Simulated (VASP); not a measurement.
# H5CS2 in VASP: further runs

The runs below take H5CS2 through single point, with r2SCAN+D3(BJ).

Program: VASP 6.6.1. These are calculated values, not measurements. Logs are shortened: lines on timing, memory, paths and dates and some standing lists are left out, and cuts for length are marked.

## (1) Starting point

The cell holds a slab with vacuum, 16 atoms: a = 5.712 Å, b = 5.712 Å, c = 19.284 Å, α = 90.00°, β = 90.00°, γ = 90.00°.

## (2) Single point, r2SCAN+D3(BJ)

Contents of POSCAR:

```
H5CS2
1.0
    5.7120000000      0.0000000000      0.0000000000
    0.0000000000      5.7120000000      0.0000000000
    0.0000000000      0.0000000000     19.2840000000
H S C
10 4 2
Direct
    0.7500525210      0.7498074230      0.1142138560
    0.2501050420      0.7498599440      0.1143538685
    0.2500000000      0.2503851541      0.1145042522
    0.7499124650      0.2501050420      0.1142760838
    0.7491596639      0.2504201681      0.2561449907
    0.2498424370      0.2505777311      0.2551649035
    0.2500350140      0.7495448179      0.2550974901
    0.7502275910      0.7486519608      0.2559012653
    0.8497198880      0.6351890756      0.4433727442
    0.5302696078      0.2131477591      0.4434142294
    0.0000000000      0.0000000000      0.0518564613
    0.5000000000      0.5000000000      0.0518564613
    0.0000350140      0.5000000000      0.2008504460
    0.4999649860      0.0000175070      0.2008504460
    0.7501575630      0.5042892157      0.4141619996
    0.6294992997      0.3440476190      0.4141153288
```

Contents of INCAR.step1:

```
PREC     = Accurate       # precision mode
ENCUT    = 520            # plane-wave cutoff, eV
ISMEAR   = -1             # smearing method
SIGMA    = 0.05           # smearing width, eV
LREAL    = Auto         
LASPH    = True           # aspherical terms in the spheres
NELM     = 100            # most SCF steps
NBANDS   = 35             # bands
GGA      = PE             # functional
ALGO     = Normal         # electronic algorithm
EDIFF    = 1E-4           # SCF threshold, eV
LWAVE    = True           # write WAVECAR
LCHARG   = False          # write CHGCAR
```

Contents of INCAR.step2:

```
PREC     = Accurate       # precision mode
ENCUT    = 520            # plane-wave cutoff, eV
EDIFF    = 1E-7           # SCF threshold, eV
ISMEAR   = -1             # smearing method
SIGMA    = 0.05           # smearing width, eV
LREAL    = Auto         
LASPH    = True           # aspherical terms in the spheres
NELM     = 100            # most SCF steps
ALGO     = Normal         # electronic algorithm
ISIF     = 2              # what is computed and relaxed
LWAVE    = False          # write WAVECAR
LCHARG   = False          # write CHGCAR
METAGGA  = R2SCAN         # meta-GGA
LMIXTAU  = True         
IVDW     = 12             # dispersion correction
VDW_S6   = 1.0          
VDW_S8   = 0.78981345   
VDW_A1   = 0.49484001   
VDW_A2   = 5.73083694   
NBANDS   = 35             # bands
ISTART   = 1
```

Contents of KPOINTS:

```
Automatic mesh
0
Gamma
  2 2 1
```

Potentials or basis: VASP PAW PBE potentials, release 64 (H, S, C).

The run is started by

```console
cat potpaw_PBE.64/H/POTCAR potpaw_PBE.64/S/POTCAR potpaw_PBE.64/C/POTCAR > POTCAR
cp INCAR.step1 INCAR
mpirun -np 1 vasp_std > vasp.out
cp INCAR.step2 INCAR
mpirun -np 1 vasp_std > vasp.out
```

OUTCAR:

```text
PREC = Accurate
   ENCUT = 520
   EDIFF = 1E-7
   ISMEAR = -1
   LREAL = Auto
   LASPH = True
   NELM = 100
   ISIF = 2
   METAGGA = R2SCAN
   IVDW = 12
   ISTART = 1
 IVDW          = 12

 ion  position               nearest neighbor table
   1  0.750  0.750  0.114-
   2  0.250  0.750  0.114-
   3  0.250  0.250  0.115-
   4  0.750  0.250  0.114-
   5  0.749  0.250  0.256-
   6  0.250  0.251  0.255-
   7  0.250  0.750  0.255-
   8  0.750  0.749  0.256-
   9  0.850  0.635  0.443-  15 1.10
  10  0.530  0.213  0.443-  16 1.10
  11  0.000  0.000  0.052-
  12  0.500  0.500  0.052-
  13  0.000  0.500  0.201-
  14  0.500  0.000  0.201-
  15  0.750  0.504  0.414-   9 1.10  16 1.15
  16  0.629  0.344  0.414-  10 1.10  15 1.15

  LATTYP: Found a simple tetragonal cell.
 ALAT       =     5.7120000000
 C/A-ratio  =     3.3760504202

  Lattice vectors:

 A1 = (   5.7120000000,   0.0000000000,   0.0000000000)
 A2 = (   0.0000000000,   5.7120000000,   0.0000000000)
 A3 = (   0.0000000000,   0.0000000000,  19.2840000000)

Analysis of symmetry for initial positions (statically):
=====================================================================
 Subroutine PRICEL returns:
 Original cell was already a primitive cell.

 Routine SETGRP: Setting up the symmetry group for a
 simple tetragonal supercell.

 Subroutine GETGRP returns: Found  1 space group operations
 (whereof  1 operations were pure point group operations)
 out of a pool of 16 trial point group operations.

The static configuration has the point symmetry C_1 .

Analysis of symmetry for dynamics (positions and initial velocities):
=====================================================================
 Subroutine PRICEL returns:
 Original cell was already a primitive cell.

 Routine SETGRP: Setting up the symmetry group for a
 simple tetragonal supercell.

 Subroutine GETGRP returns: Found  1 space group operations
 (whereof  1 operations were pure point group operations)
 out of a pool of 16 trial point group operations.

The dynamic configuration has the point symmetry C_1 .

 Subroutine INISYM returns: Found  1 space group operations
 (whereof  1 operations are pure point group operations),
 and found     1 'primitive' translations

----------------------------------------------------------------------------------------

                                     Primitive cell

  volume of cell :     629.1780

  direct lattice vectors                    reciprocal lattice vectors
     5.712000000  0.000000000  0.000000000     0.175070028  0.000000000  0.000000000
     0.000000000  5.712000000  0.000000000     0.000000000  0.175070028  0.000000000
     0.000000000  0.000000000 19.284000000     0.000000000  0.000000000  0.051856461

  length of vectors
     5.712000000  5.712000000 19.284000000     0.175070028  0.175070028  0.051856461

  position of ions in fractional coordinates (direct lattice)
     0.750052521  0.749807423  0.114213856
     0.250105042  0.749859944  0.114353868
     0.250000000  0.250385154  0.114504252
     0.749912465  0.250105042  0.114276084
     0.749159664  0.250420168  0.256144991
     0.249842437  0.250577731  0.255164904
[... 8 lines left out ...]
     0.750157563  0.504289216  0.414162000
     0.629499300  0.344047619  0.414115329

  ion indices of the primitive-cell ions
   primitive index   ion index
                 1           1
                 2           2
                 3           3
                 4           4
                 5           5
                 6           6
[... 8 lines left out ...]
                15          15
                16          16

----------------------------------------------------------------------------------------

 KPOINTS: Automatic mesh

Automatic generation of k-mesh.
 Grid dimensions read from file:
 generate k-points for:    2    2    1

 Generating k-lattice:

  Cartesian coordinates                     Fractional coordinates (reciprocal lattice)
     0.087535014  0.000000000  0.000000000     0.500000000  0.000000000  0.000000000
     0.000000000  0.087535014  0.000000000     0.000000000  0.500000000  0.000000000
     0.000000000  0.000000000  0.051856461     0.000000000  0.000000000  1.000000000

  Length of vectors
     0.087535014  0.087535014  0.051856461

  Shift w.r.t. Gamma in fractional coordinates (k-lattice)
     0.000000000  0.000000000  0.000000000

 Subroutine IBZKPT returns following result:
 ===========================================

 Found      4 irreducible k-points:

 Following reciprocal coordinates:
            Coordinates               Weight
  0.000000  0.000000  0.000000      1.000000
  0.500000  0.000000  0.000000      1.000000
  0.000000  0.500000  0.000000      1.000000
  0.500000  0.500000  0.000000      1.000000
   k-points           NKPTS =      4   k-points in BZ     NKDIM =      4   number of bands    NBANDS=     35
   number of dos      NEDOS =    301   number of ions     NIONS =     16
   total plane-waves  NPLWV = 254016
   dimension x,y,z NGX =    42 NGY =   42 NGZ =  144
   dimension x,y,z NGXF=    84 NGYF=   84 NGZF=  288
   ions per type =              10   4   2
   NGX,Y,Z   is equivalent  to a cutoff of  12.22, 12.22, 12.41 a.u.
   NGXF,Y,Z  is equivalent  to a cutoff of  24.45, 24.45, 24.83 a.u.
 SYSTEM =  unknown system
   PREC   = accura    normal or accurate (medium, high low for compatibility)
   ISTART =      1    job   : 0-new  1-cont  2-samecut
   ICHARG =      0    charge: 1-file 2-atom 10-const
   ISPIN  =      1    spin polarized calculation?
   LNONCOLLINEAR =      F non collinear calculations
   LSORBIT =      F    spin-orbit coupling
   LASPH  =      T    aspherical Exc in radial PAW
   ENCUT  =  520.0 eV  38.22 Ry    6.18 a.u.  10.62 10.62 35.86*2*pi/ulx,y,z
   NELM   =    100;   NELMIN=  2; NELMDL=  0     # of ELM steps
   EDIFF  = 0.1E-06   stopping-criterion for ELM
   LREAL  =      T    real-space projection
   EDIFFG = 0.1E-05   stopping-criterion for IOM
   NSW    =      0    number of steps for IOM
   IBRION =     -1    ionic relax: 0-MD 1-quasi-New 2-CG
   NFREE  =      0    steps in history (QN), initial steepest desc. (CG)
   ISIF   =      2    stress and relaxation
   ISYM   =      2    0-nonsym 1-usesym 2-fastsym
   POTIM  = 0.5000    time-step for ionic-motion
   TEBEG  =    0.0;   TEEND  =   0.0 temperature during run
   PSTRESS=    0.0 pullay stress
   NELECT =      42.0000    total number of electrons
   NUPDOWN=      -1.0000    fix difference up-down
   EMIN   =  10.00;   EMAX   =-10.00  energy-range for DOS
   EFERMI =   0.00;   METHOD = LEGACY
   ISMEAR =    -1;   SIGMA  =   0.05  broadening in eV -4-tet -1-fermi 0-gaus
   EFERMI_NEDOS =   21; number of points for ismear=-14 and -15
   IALGO  =     38    algorithm
   IMIX   =      4    mixing-type and parameters
     AMIX     =   0.40;   BMIX     =  1.00
     AMIX_MAG =   1.60;   BMIX_MAG =  1.00
  volume/ion in A,a.u.               =      39.32       265.37
  Fermi-wavevector in a.u.,A,eV,Ry     =   0.664100  1.254967  6.000560  0.441029
  Thomas-Fermi vector in A             =   1.737683
   LORBIT       =      0    0 simple, 1 ext, 2 COOP (PROOUT), +10 PAW based schemes
   METAGGA = R2SCAN    functional components
   LHFCALC =     F    Hartree Fock is set to
   AEXX    =    0.0000 exact exchange contribution
   IVDW    =    12    specifies the selected vdW correction
   LEPSILON=     F    determine dielectric tensor
   LRPA    =     F    only Hartree local field effects (RPA)
 non-spin polarized calculation
  energy-cutoff  :      520.00
  volume of cell :      629.18
 maximum number of plane-waves:     16982
   NGX = 21   NGY = 21   NGZ = 71

 number of electron      41.9999985 magnetization

 Free energy of the ion-electron system (eV)
  ---------------------------------------------------
  ext. energy  EPLUGINS =         0.00000000
  ---------------------------------------------------
  free energy    TOTEN  =       -64.88408216 eV

  energy without entropy =      -64.82628203  energy(sigma->0) =      -64.85518210

 E-fermi :  -4.1239     XC(G=0):  -3.5258

 val. band max:       -4.1578248240   @ k =   0.5000   0.5000   0.0000
 cond. band min:      -3.1983500095   @ k =   0.0000   0.0000   0.0000
 fundamental gap:      0.9594748145
 Fermi energy:        -4.1239464770

 k-point     1 :       0.0000    0.0000    0.0000
  band No.  band energies     occupation
      1     -18.8727      2.00000
      2     -16.3303      2.00000
      3     -15.6832      2.00000
      4     -15.6069      2.00000
      5     -15.2171      2.00000
      6     -12.8143      2.00000
[... 25 lines left out ...]
     32       1.3249      0.00000
     33       1.8726      0.00000

 k-point     2 :       0.5000    0.0000    0.0000
  band No.  band energies     occupation
      1     -18.8707      2.00000
      2     -16.0111      2.00000
      3     -16.0058      2.00000
      4     -15.4327      2.00000
      5     -15.4290      2.00000
      6     -12.8240      2.00000
[... 25 lines left out ...]
     32       2.1138      0.00000
     33       2.5827      0.00000

 k-point     3 :       0.0000    0.5000    0.0000
  band No.  band energies     occupation
      1     -18.8692      2.00000
      2     -16.0099      2.00000
      3     -16.0070      2.00000
      4     -15.4328      2.00000
      5     -15.4289      2.00000
      6     -12.8497      2.00000
[... 25 lines left out ...]
     32       2.0707      0.00000
     33       2.6132      0.00000

 k-point     4 :       0.5000    0.5000    0.0000
  band No.  band energies     occupation
      1     -18.8673      2.00000
      2     -15.9698      2.00000
      3     -15.9670      2.00000
      4     -15.4547      2.00000
      5     -15.4507      2.00000
      6     -12.8566      2.00000
[... 25 lines left out ...]
     32       2.7615      0.00000
     33       3.1082      0.00000
 [bands above 33 left out]

------------------------ aborting loop because EDIFF is reached ----------------------------------------

 Edisp (eV)   -0.47613

 E8    (eV) :    -0.1034

  FORCE on cell =-STRESS in cart. coord.  units (eV):
  Direction    XX          YY          ZZ          XY          YZ          ZX
  --------------------------------------------------------------------------------------
  -------------------------------------------------------------------------------------
  Total     -19.43298   -17.17776   -18.22724     4.04843    -0.05633    -0.02572
  in kB     -49.48533   -43.74250   -46.41495    10.30916    -0.14343    -0.06549
  external pressure =      -46.55 kB  Pullay stress =        0.00 kB

 VOLUME and BASIS-vectors are now :
 -----------------------------------------------------------------------------
  energy-cutoff  :      520.00
  volume of cell :      629.18
      direct lattice vectors                 reciprocal lattice vectors
     5.712000000  0.000000000  0.000000000     0.175070028  0.000000000  0.000000000
     0.000000000  5.712000000  0.000000000     0.000000000  0.175070028  0.000000000
     0.000000000  0.000000000 19.284000000     0.000000000  0.000000000  0.051856461

 POSITION                                       TOTAL-FORCE (eV/Angst)
 -----------------------------------------------------------------------------------
      4.28430      4.28290      2.20250         0.002426      0.002516     -1.343642
      1.42860      4.28320      2.20520         0.002509     -0.000117     -1.339034
      1.42800      1.43020      2.20810         0.007205      0.008626     -1.331960
      4.28350      1.42860      2.20370        -0.002740      0.001730     -1.341073
      4.27920      1.43040      4.93950        -0.017426     -0.008761     -1.638945
      1.42710      1.43130      4.92060        -0.011486      0.014933     -1.663569
[... 8 lines left out ...]
      4.28490      2.88050      7.98670         4.840976      6.418862      1.452454
      3.59570      1.96520      7.98580        -4.851562     -6.433258      1.449138
 -----------------------------------------------------------------------------------
    total drift:                               -0.009045     -0.015988      0.017047

  FREE ENERGIE OF THE ION-ELECTRON SYSTEM (eV)
  ---------------------------------------------------
  free  energy   TOTEN  =       -65.3602126844 eV

  energy  without entropy=      -65.3024125521  energy(sigma->0) =      -65.33131262
```

It took 13 min on 1 thread of Intel Xeon Platinum 8488C (Sapphire Rapids), shared host; peak memory 0.62 GiB.

What came out:

```
Free energy                : -65.3602 eV
Largest force              : 8.187 eV/Å
Band gap on the k mesh     : none (metal or under the smearing width)
Dispersion energy per atom : -0.030 eV
```

Forces on the atoms (eV/Å):
```
H    0.002  0.003 -1.344
H    0.003  0.000 -1.339
H    0.007  0.009 -1.332
H   -0.003  0.002 -1.341
H   -0.017 -0.009 -1.639
H   -0.011  0.015 -1.664
H   -0.003 -0.010 -1.667
H    0.027 -0.037 -1.658
H   -0.167 -0.230 -1.491
H    0.163  0.228 -1.488
S   -0.012 -0.006  3.118
S    0.006  0.001  3.128
S    0.034  0.025  2.909
S   -0.018  0.025  2.906
C    4.841  6.419  1.452
C   -4.852 -6.433  1.449
```

Caveat: the k mesh is coarse (spacing up to 0.55 Å⁻¹), so the values aren't converged; the standard files for N, O and F lose accuracy on very short bonds; the PAW data sets were made with another functional, which shifts forces and pressure a little.

(Part 1 of 2 ends here.)
